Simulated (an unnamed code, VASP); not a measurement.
InCu2 in VASP and in the unnamed code

The input INCAR:

```
SYSTEM = InCu2
  ALGO = Normal
  EDIFF = 1E-7
  ENCUT = 520
  ISIF = 2
  ISMEAR = 1
  LASPH = .TRUE.
  LCHARG = .FALSE.
  LREAL = .FALSE.
  LWAVE = .FALSE.
  NBANDS = 44
  NELM = 100
  PREC = Accurate
  SIGMA = 0.1
```

KPOINTS

```
k-points
0
G
  5 5 3
  0 0 0
```

The input POSCAR:

```
InCu2
1.0
    4.2943000000      0.0000000000      0.0000000000
   -2.1471500000      3.7189728900      0.0000000000
    0.0000000000      0.0000000000      5.2328000000
In Cu
2 4
Direct
    0.3433333333      0.6666666667      0.7500000000
    0.6666666667      0.3333333333      0.2500000000
    0.3333333333      0.6666666667      0.2500000000
    0.6666666667      0.3333333333      0.7500000000
    0.0000000000      0.0000000000      0.0000000000
    0.0000000000      0.0000000000      0.5000000000
```

Input for the unnamed code:

```yaml
crystal:
  lattice:
    - [4.2943, 0.0, 0.0]
    - [-2.14715, 3.71897289, 0.0]
    - [0.0, 0.0, 5.2328]
  atoms:
    - { symbol: In, position: [0.3433333333333333, 0.6666666666666666, 0.75] }
    - { symbol: In, position: [0.6666666666666666, 0.3333333333333333, 0.25] }
    - { symbol: Cu, position: [0.3333333333333333, 0.6666666666666666, 0.25] }
    - { symbol: Cu, position: [0.6666666666666666, 0.3333333333333333, 0.75] }
    - { symbol: Cu, position: [0.0, 0.0, 0.0] }
    - { symbol: Cu, position: [0.0, 0.0, 0.5] }
basis:
  ecutwfc: 450.0
kpoints:
  mp_grid:
    grid: [5, 5, 3]
    shift: [0.0, 0.0, 0.0]
hamiltonian:
  xc: lda
scf:
  occupations:
    method: cold
output:
  forces: true
```

Alike in both runs: task single point; functional LDA; k mesh 5 × 5 × 3; no spin polarisation.

|  | VASP | unnamed code |
| --- | --- | --- |
| version | VASP 6.6.1 | unnamed code |
| potentials or method | VASP PAW LDA potentials, release 64 (In_d, Cu) | plane waves, PAW |
| plane-wave cutoff (eV) | 520 | 450 |
| occupations | methfessel-paxton of order 1, width 0.1 eV | cold |
| valence electrons in the cell | 70 | 102 |

```csv
,VASP,unnamed code,unnamed code less VASP
gap on the k mesh at the Fermi level (eV),none,none,-
rms of the force components (eV/Å),0.127,0.126,-0.0006
```

Atom by atom the forces differ by 0.001 eV/Å (rms over components). A gap of «none» marks a metal or a gap that the smearing closes. The two sets of potentials don't hold the same shells in valence.

Caveats: the k mesh is coarse (spacing up to 0.40 Å⁻¹), so the values aren't converged.
